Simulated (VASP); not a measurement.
# SnAu (P6_3/mmc) in VASP: notebook, part 2 of 2

VASP 6.6.1. The steps go on from the part before.

### 4 Single point, PBEsol (uniaxial strain along c: -2.0 %, then relaxed in part)

INCAR

```
SYSTEM = SnAu
PREC     = Accurate       ! precision mode
ENCUT    = 520            ! plane-wave cutoff, eV
EDIFF    = 1E-7           ! SCF threshold, eV
ISMEAR   = 0              ! smearing method
SIGMA    = 0.1            ! smearing width, eV
LREAL    = .FALSE.        ! projectors in reciprocal space
LASPH    = .TRUE.         ! aspherical terms in the spheres
NELM     = 100            ! most SCF steps
ALGO     = Fast           ! electronic algorithm
ISIF     = 2              ! what is computed and relaxed
LWAVE    = .FALSE.        ! write WAVECAR
LCHARG   = .FALSE.        ! write CHGCAR
GGA      = PS             ! functional
NBANDS   = 33             ! bands
```

KPOINTS

```
Automatic mesh
0
G
  12 12 10
  0 0 0
```

POSCAR

```
SnAu
1.0
    4.3617337281      0.0000000000      0.0000000000
   -2.1808668641      3.7773722130      0.0000000000
    0.0000000000      0.0000000000      5.4422423774
Sn Au
2 2
Direct
    0.6666666671      0.3333333329      0.7500000000
    0.3333333329      0.6666666671      0.2500000000
    0.0000000000      0.0000000000      0.5000000000
    0.0000000000      0.0000000000      0.0000000000
```

Potentials or basis: VASP PAW PBE potentials, release 64 (Sn_d, Au).

The run is started by

```sh
> cat potpaw_PBE.64/Sn_d/POTCAR potpaw_PBE.64/Au/POTCAR > POTCAR
> mpirun -np 1 vasp_std > vasp.out
```

OUTCAR:

```text
SYSTEM = SnAu
   PREC = Accurate
   ENCUT = 520
   EDIFF = 1E-7
   ISMEAR = 0
   LREAL = .FALSE.
   LASPH = .TRUE.
   NELM = 100
   ISIF = 2
   GGA = PS

 ion  position               nearest neighbor table
   1  0.667  0.333  0.750-   3 2.86   4 2.86   3 2.86   4 2.86   3 2.86   4 2.86   2 3.71   2 3.71
                             2 3.71   2 3.71   2 3.71   2 3.71
   2  0.333  0.667  0.250-   3 2.86   4 2.86   3 2.86   4 2.86   3 2.86   4 2.86   1 3.71   1 3.71
                             1 3.71   1 3.71   1 3.71   1 3.71
   3  0.000  0.000  0.500-   4 2.72   4 2.72   1 2.86   2 2.86   2 2.86   1 2.86   1 2.86   2 2.86

   4  0.000  0.000  0.000-   3 2.72   3 2.72   1 2.86   2 2.86   2 2.86   1 2.86   1 2.86   2 2.86

  LATTYP: Found a hexagonal cell.
 ALAT       =     4.3617337281
 C/A-ratio  =     1.2477245785

  Lattice vectors:

 A1 = (   4.3617337281,   0.0000000000,   0.0000000000)
 A2 = (  -2.1808668641,   3.7773722130,   0.0000000000)
 A3 = (   0.0000000000,   0.0000000000,   5.4422423774)

Analysis of symmetry for initial positions (statically):
=====================================================================
 Subroutine PRICEL returns:
 Original cell was already a primitive cell.

 Routine SETGRP: Setting up the symmetry group for a
 hexagonal supercell.

 Subroutine GETGRP returns: Found 24 space group operations
 (whereof 12 operations were pure point group operations)
 out of a pool of 24 trial point group operations.

The static configuration has the point symmetry D_3d.
 The point group associated with its full space group is D_6h.

Analysis of symmetry for dynamics (positions and initial velocities):
=====================================================================
 Subroutine PRICEL returns:
 Original cell was already a primitive cell.

 Routine SETGRP: Setting up the symmetry group for a
 hexagonal supercell.

 Subroutine GETGRP returns: Found 24 space group operations
 (whereof 12 operations were pure point group operations)
 out of a pool of 24 trial point group operations.

The dynamic configuration has the point symmetry D_3d.
 The point group associated with its full space group is D_6h.

 Subroutine INISYM returns: Found 24 space group operations
 (whereof 12 operations are pure point group operations),
 and found     1 'primitive' translations

----------------------------------------------------------------------------------------

                                     Primitive cell

  volume of cell :      89.6658

  direct lattice vectors                    reciprocal lattice vectors
     4.361733728  0.000000000  0.000000000     0.229266632  0.132367152  0.000000000
    -2.180866864  3.777372213  0.000000000     0.000000000  0.264734303  0.000000000
     0.000000000  0.000000000  5.442242377     0.000000000  0.000000000  0.183747788

  length of vectors
     4.361733728  4.361733728  5.442242377     0.264734303  0.264734303  0.183747788

  position of ions in fractional coordinates (direct lattice)
     0.666666667  0.333333333  0.750000000
     0.333333333  0.666666667  0.250000000
     0.000000000  0.000000000  0.500000000
     0.000000000  0.000000000  0.000000000

  ion indices of the primitive-cell ions
   primitive index   ion index
                 1           1
                 2           2
                 3           3
                 4           4

----------------------------------------------------------------------------------------

 KPOINTS: Automatic mesh

Automatic generation of k-mesh.
 Grid dimensions read from file:
 generate k-points for:   12   12   10

 Generating k-lattice:

  Cartesian coordinates                     Fractional coordinates (reciprocal lattice)
     0.019105553  0.011030596  0.000000000     0.083333333  0.000000000  0.000000000
     0.000000000  0.022061192  0.000000000     0.000000000  0.083333333  0.000000000
     0.000000000  0.000000000  0.018374779     0.000000000  0.000000000  0.100000000

  Length of vectors
     0.022061192  0.022061192  0.018374779

  Shift w.r.t. Gamma in fractional coordinates (k-lattice)
     0.000000000  0.000000000  0.000000000

 Subroutine IBZKPT returns following result:
 ===========================================

 Found    114 irreducible k-points:

 Following reciprocal coordinates:
            Coordinates               Weight
  0.000000  0.000000  0.000000      1.000000
  0.083333 -0.000000  0.000000      6.000000
  0.166667  0.000000  0.000000      6.000000
  0.250000  0.000000  0.000000      6.000000
  0.333333  0.000000  0.000000      6.000000
  0.416667 -0.000000  0.000000      6.000000
[... 16 lines left out ...]
  0.250000  0.000000  0.100000     12.000000
  0.333333  0.000000  0.100000     12.000000
 [... further k-points ...]
   k-points           NKPTS =    114   k-points in BZ     NKDIM =    114   number of bands    NBANDS=     33
   number of dos      NEDOS =    301   number of ions     NIONS =      4
   total plane-waves  NPLWV =  40960
   dimension x,y,z NGX =    32 NGY =   32 NGZ =   40
   dimension x,y,z NGXF=    64 NGYF=   64 NGZF=   80
   ions per type =               2   2
   NGX,Y,Z   is equivalent  to a cutoff of  12.20, 12.20, 12.22 a.u.
   NGXF,Y,Z  is equivalent  to a cutoff of  24.39, 24.39, 24.44 a.u.
 SYSTEM =  SnAu
   PREC   = accura    normal or accurate (medium, high low for compatibility)
   ISTART =      0    job   : 0-new  1-cont  2-samecut
   ICHARG =      2    charge: 1-file 2-atom 10-const
   ISPIN  =      1    spin polarized calculation?
   LNONCOLLINEAR =      F non collinear calculations
   LSORBIT =      F    spin-orbit coupling
   LASPH  =      T    aspherical Exc in radial PAW
   ENCUT  =  520.0 eV  38.22 Ry    6.18 a.u.   8.11  8.11 10.12*2*pi/ulx,y,z
   NELM   =    100;   NELMIN=  2; NELMDL= -5     # of ELM steps
   EDIFF  = 0.1E-06   stopping-criterion for ELM
   LREAL  =      F    real-space projection
   EDIFFG = 0.1E-05   stopping-criterion for IOM
   NSW    =      0    number of steps for IOM
   IBRION =     -1    ionic relax: 0-MD 1-quasi-New 2-CG
   NFREE  =      0    steps in history (QN), initial steepest desc. (CG)
   ISIF   =      2    stress and relaxation
   ISYM   =      2    0-nonsym 1-usesym 2-fastsym
   POTIM  = 0.5000    time-step for ionic-motion
   TEBEG  =    0.0;   TEEND  =   0.0 temperature during run
   PSTRESS=    0.0 pullay stress
   NELECT =      50.0000    total number of electrons
   NUPDOWN=      -1.0000    fix difference up-down
   EMIN   =  10.00;   EMAX   =-10.00  energy-range for DOS
   EFERMI =   0.00;   METHOD = LEGACY
   ISMEAR =     0;   SIGMA  =   0.10  broadening in eV -4-tet -1-fermi 0-gaus
   EFERMI_NEDOS =   21; number of points for ismear=-14 and -15
   IALGO  =     68    algorithm
   IMIX   =      4    mixing-type and parameters
     AMIX     =   0.40;   BMIX     =  1.00
     AMIX_MAG =   1.60;   BMIX_MAG =  1.00
  volume/ion in A,a.u.               =      22.42       151.27
  Fermi-wavevector in a.u.,A,eV,Ry     =   1.347481  2.546369 24.704157  1.815704
  Thomas-Fermi vector in A             =   2.475228
   LORBIT       =      0    0 simple, 1 ext, 2 COOP (PROOUT), +10 PAW based schemes
   GGA     = PS    functional components
   LHFCALC =     F    Hartree Fock is set to
   AEXX    =    0.0000 exact exchange contribution
   IVDW    =     0    specifies the selected vdW correction
   LEPSILON=     F    determine dielectric tensor
   LRPA    =     F    only Hartree local field effects (RPA)
 non-spin polarized calculation
 RMM-DIIS sequential band-by-band and
 Gauss-broadening in eV      SIGMA  =   0.10
  energy-cutoff  :      520.00
  volume of cell :       89.67
 maximum number of plane-waves:      2444
   NGX = 17   NGY = 17   NGZ = 21

 number of electron      49.9999997 magnetization

 Free energy of the ion-electron system (eV)
  ---------------------------------------------------
  ext. energy  EPLUGINS =         0.00000000
  ---------------------------------------------------
  free energy    TOTEN  =       -17.14229419 eV

  energy without entropy =      -17.13442737  energy(sigma->0) =      -17.13836078

 E-fermi :   8.4102     XC(G=0): -11.2387

 val. band max:        8.4055301940   @ k =   0.3333   0.0833   0.1000
 cond. band min:       8.4110780100   @ k =   0.0833  -0.0000   0.1000
 fundamental gap:      0.0055478160
 Fermi energy:         8.4101974993

 k-point     1 :       0.0000    0.0000    0.0000
  band No.  band energies     occupation
      1     -13.0784      2.00000
      2     -13.0784      2.00000
      3     -13.0545      2.00000
      4     -13.0545      2.00000
      5     -13.0482      2.00000
      6     -13.0482      2.00000
[... 853 lines left out ...]
     32      14.6333      0.00000
     33      15.9984      0.00000

 [... further k-points ...]
[... 5 lines left out ...]
  --------------------------------------------------------------------------------------
  -------------------------------------------------------------------------------------
  Total       -0.0579172     -0.0579172      1.4647266      0.0000000      0.0000000      0.0000000
  in kB       -1.0348831     -1.0348831     26.1722070      0.0000000      0.0000000      0.0000000
  external PRESSURE =       8.0341469 kB  Pullay stress =       0.0000000 kB

 VOLUME and BASIS-vectors are now :
 -----------------------------------------------------------------------------
  energy-cutoff  :      520.00
  volume of cell :       89.67
      direct lattice vectors                 reciprocal lattice vectors
     4.361733728  0.000000000  0.000000000     0.229266632  0.132367152  0.000000000
    -2.180866864  3.777372213  0.000000000     0.000000000  0.264734303  0.000000000
     0.000000000  0.000000000  5.442242377     0.000000000  0.000000000  0.183747788

 POSITION                                       TOTAL-FORCE (eV/Angst)
 -----------------------------------------------------------------------------------
      2.18087      1.25912      4.08168        -0.000000     -0.000000      0.000000
     -0.00000      2.51825      1.36056         0.000000      0.000000      0.000000
      0.00000      0.00000      2.72112         0.000000      0.000000      0.000000
      0.00000      0.00000      0.00000         0.000000      0.000000      0.000000
 -----------------------------------------------------------------------------------
    total drift:                               -0.000001      0.000000      0.000000

  FREE ENERGIE OF THE ION-ELECTRON SYSTEM (eV)
  ---------------------------------------------------
  free  energy   TOTEN  =       -17.1422941920 eV

  energy  without entropy=      -17.1344273660  energy(sigma->0) =      -17.13836078
```

It took 11 min on 1 thread of Intel Xeon 8259CL, shared host; peak memory 0.41 GiB.

Results:

```yaml
Free_energy: -17.1423 eV
Pressure: 0.8 GPa
Band_gap_on_the_k_mesh: zero (bands 25 and 26 overlap by 4.79 eV)
```

Levels at points of the mesh, in eV from the Fermi level:
| k point | band 22 | band 23 | band 24 | band 25 | band 26 | band 27 | band 28 | band 29 |
| --- | --- | --- | --- | --- | --- | --- | --- | --- |
| (0.00, 0.00, 0.00) | -3.64 | -0.61 | 0.80 | 0.80 | 2.74 | 2.83 | 3.23 | 3.23 |
| (0.50, 0.00, 0.00) | -3.64 | -1.99 | -1.97 | -1.73 | -1.17 | 1.08 | 3.63 | 4.81 |
| (0.00, 0.00, 0.50) | -4.82 | 0.19 | 0.19 | 2.54 | 2.54 | 2.54 | 2.54 | 4.55 |
| (0.50, 0.00, 0.50) | -4.46 | -3.85 | -3.85 | 0.55 | 0.55 | 1.60 | 1.60 | 5.05 |

Caveat: the cell differs from its parent crystal (uniaxial strain along c: -2.0 %, then relaxed in part); the PAW data sets were made with another functional, which shifts forces and pressure a little; spin-orbit coupling is left out, which moves the levels of the heavy elements.

### 5 Single point, PBEsol

This run uses another cell than the first one, of 22.58 Å³/atom.

INCAR

```
  ALGO = Fast
  EDIFF = 1E-6
  ENCUT = 520
  GGA = PS
  ISIF = 2
  ISMEAR = 0
  LASPH = T
  LCHARG = T
  LELF = T
  LREAL = F
  LVHAR = T
  LWAVE = F
  NBANDS = 33
  NELM = 80
  PREC = Accurate
  SIGMA = 0.1
```

KPOINTS

```
k-points
0
Gamma
  12 12 10
```

POSCAR

```
SnAu
1.0
    4.3339242151      0.0000000000      0.0000000000
   -2.1669621075      3.7532884683      0.0000000000
    0.0000000000      0.0000000000      5.5533085483
Sn Au
2 2
Direct
    0.6666666667      0.3333333333      0.7500000000
    0.3333333333      0.6666666667      0.2500000000
    0.0000000000      0.0000000000      0.5000000000
    0.0000000000      0.0000000000      0.0000000000
```

The run is started by

```sh
> cat potpaw_PBE.64/Sn_d/POTCAR potpaw_PBE.64/Au/POTCAR > POTCAR
> mpirun -np 1 vasp_std > vasp.out
```

It took 10 min on 1 thread of Intel Xeon 8259CL, shared host; peak memory 0.41 GiB.

It converged, with:

| Property | Result |
| --- | --- |
| Free energy | -17.1572 eV |
| Pressure | -0.1 GPa |
| Band gap on the k mesh | zero (bands 25 and 26 overlap by 4.82 eV) |

Levels at points of the mesh, in eV from the Fermi level:
```
           k point  band 21  band 22  band 23  band 24  band 25  band 26  band 27  band 28  band 29  band 30
(0.00, 0.00, 0.00)    -3.76    -3.76    -0.90     0.90     0.90     2.88     2.96     3.33     3.33     4.13
(0.50, 0.00, 0.00)    -3.83    -3.75    -2.13    -1.86    -1.82    -1.15     0.75     3.64     4.73     4.81
(0.00, 0.00, 0.50)    -4.81    -4.81     0.07     0.07     2.57     2.57     2.57     2.57     4.66     4.66
(0.50, 0.00, 0.50)    -4.43    -4.43    -3.87    -3.87     0.57     0.57     1.65     1.65     4.75     4.75
```

Caveat: the PAW data sets were made with another functional, which shifts forces and pressure a little; spin-orbit coupling is left out, which moves the levels of the heavy elements.

### 6 The runs side by side

| cell | further INCAR settings | gap on the mesh (eV) | pressure (GPa) |
| --- | --- | --- | --- |
| a = 4.392, b = 4.392, c = 5.331 Å, angles 90.0, 90.0, 120.0°, 4 atoms | ALGO = Fast; EDIFF = 1e-06; NBANDS = 33 | none | 2.0 |
| a = 4.356, b = 4.356, c = 5.442 Å, angles 90.0, 90.0, 120.0°, 4 atoms | ALGO = Fast; EDIFF = 1e-07; NBANDS = 33 | none | 1.0 |
| a = 4.362, b = 4.362, c = 5.442 Å, angles 90.0, 90.0, 120.0°, 4 atoms | ALGO = Fast; EDIFF = 1e-07; NBANDS = 33 | none | 0.8 |
| a = 4.334, b = 4.334, c = 5.553 Å, angles 90.0, 90.0, 120.0°, 4 atoms | ALGO = Fast; EDIFF = 1e-06; NBANDS = 33 | none | -0.1 |

Alike in all rows: task single point; level PBEsol; potentials or basis VASP PAW PBE potentials, release 64 (Sn_d, Au); no spin polarisation; k mesh 12 × 12 × 10; cutoff (eV) 520; smearing gaussian 0.1 eV.

Caveats: the PAW data sets were made with another functional, which shifts forces and pressure a little; spin-orbit coupling is left out, which moves the levels of the heavy elements; the stress differs along the axes, from -0 to 6 GPa (at least some runs).

Absolute energies hang on the potentials; compare differences alone.

The gap in the log of VASP goes by the Fermi energy; the results here count the filled bands.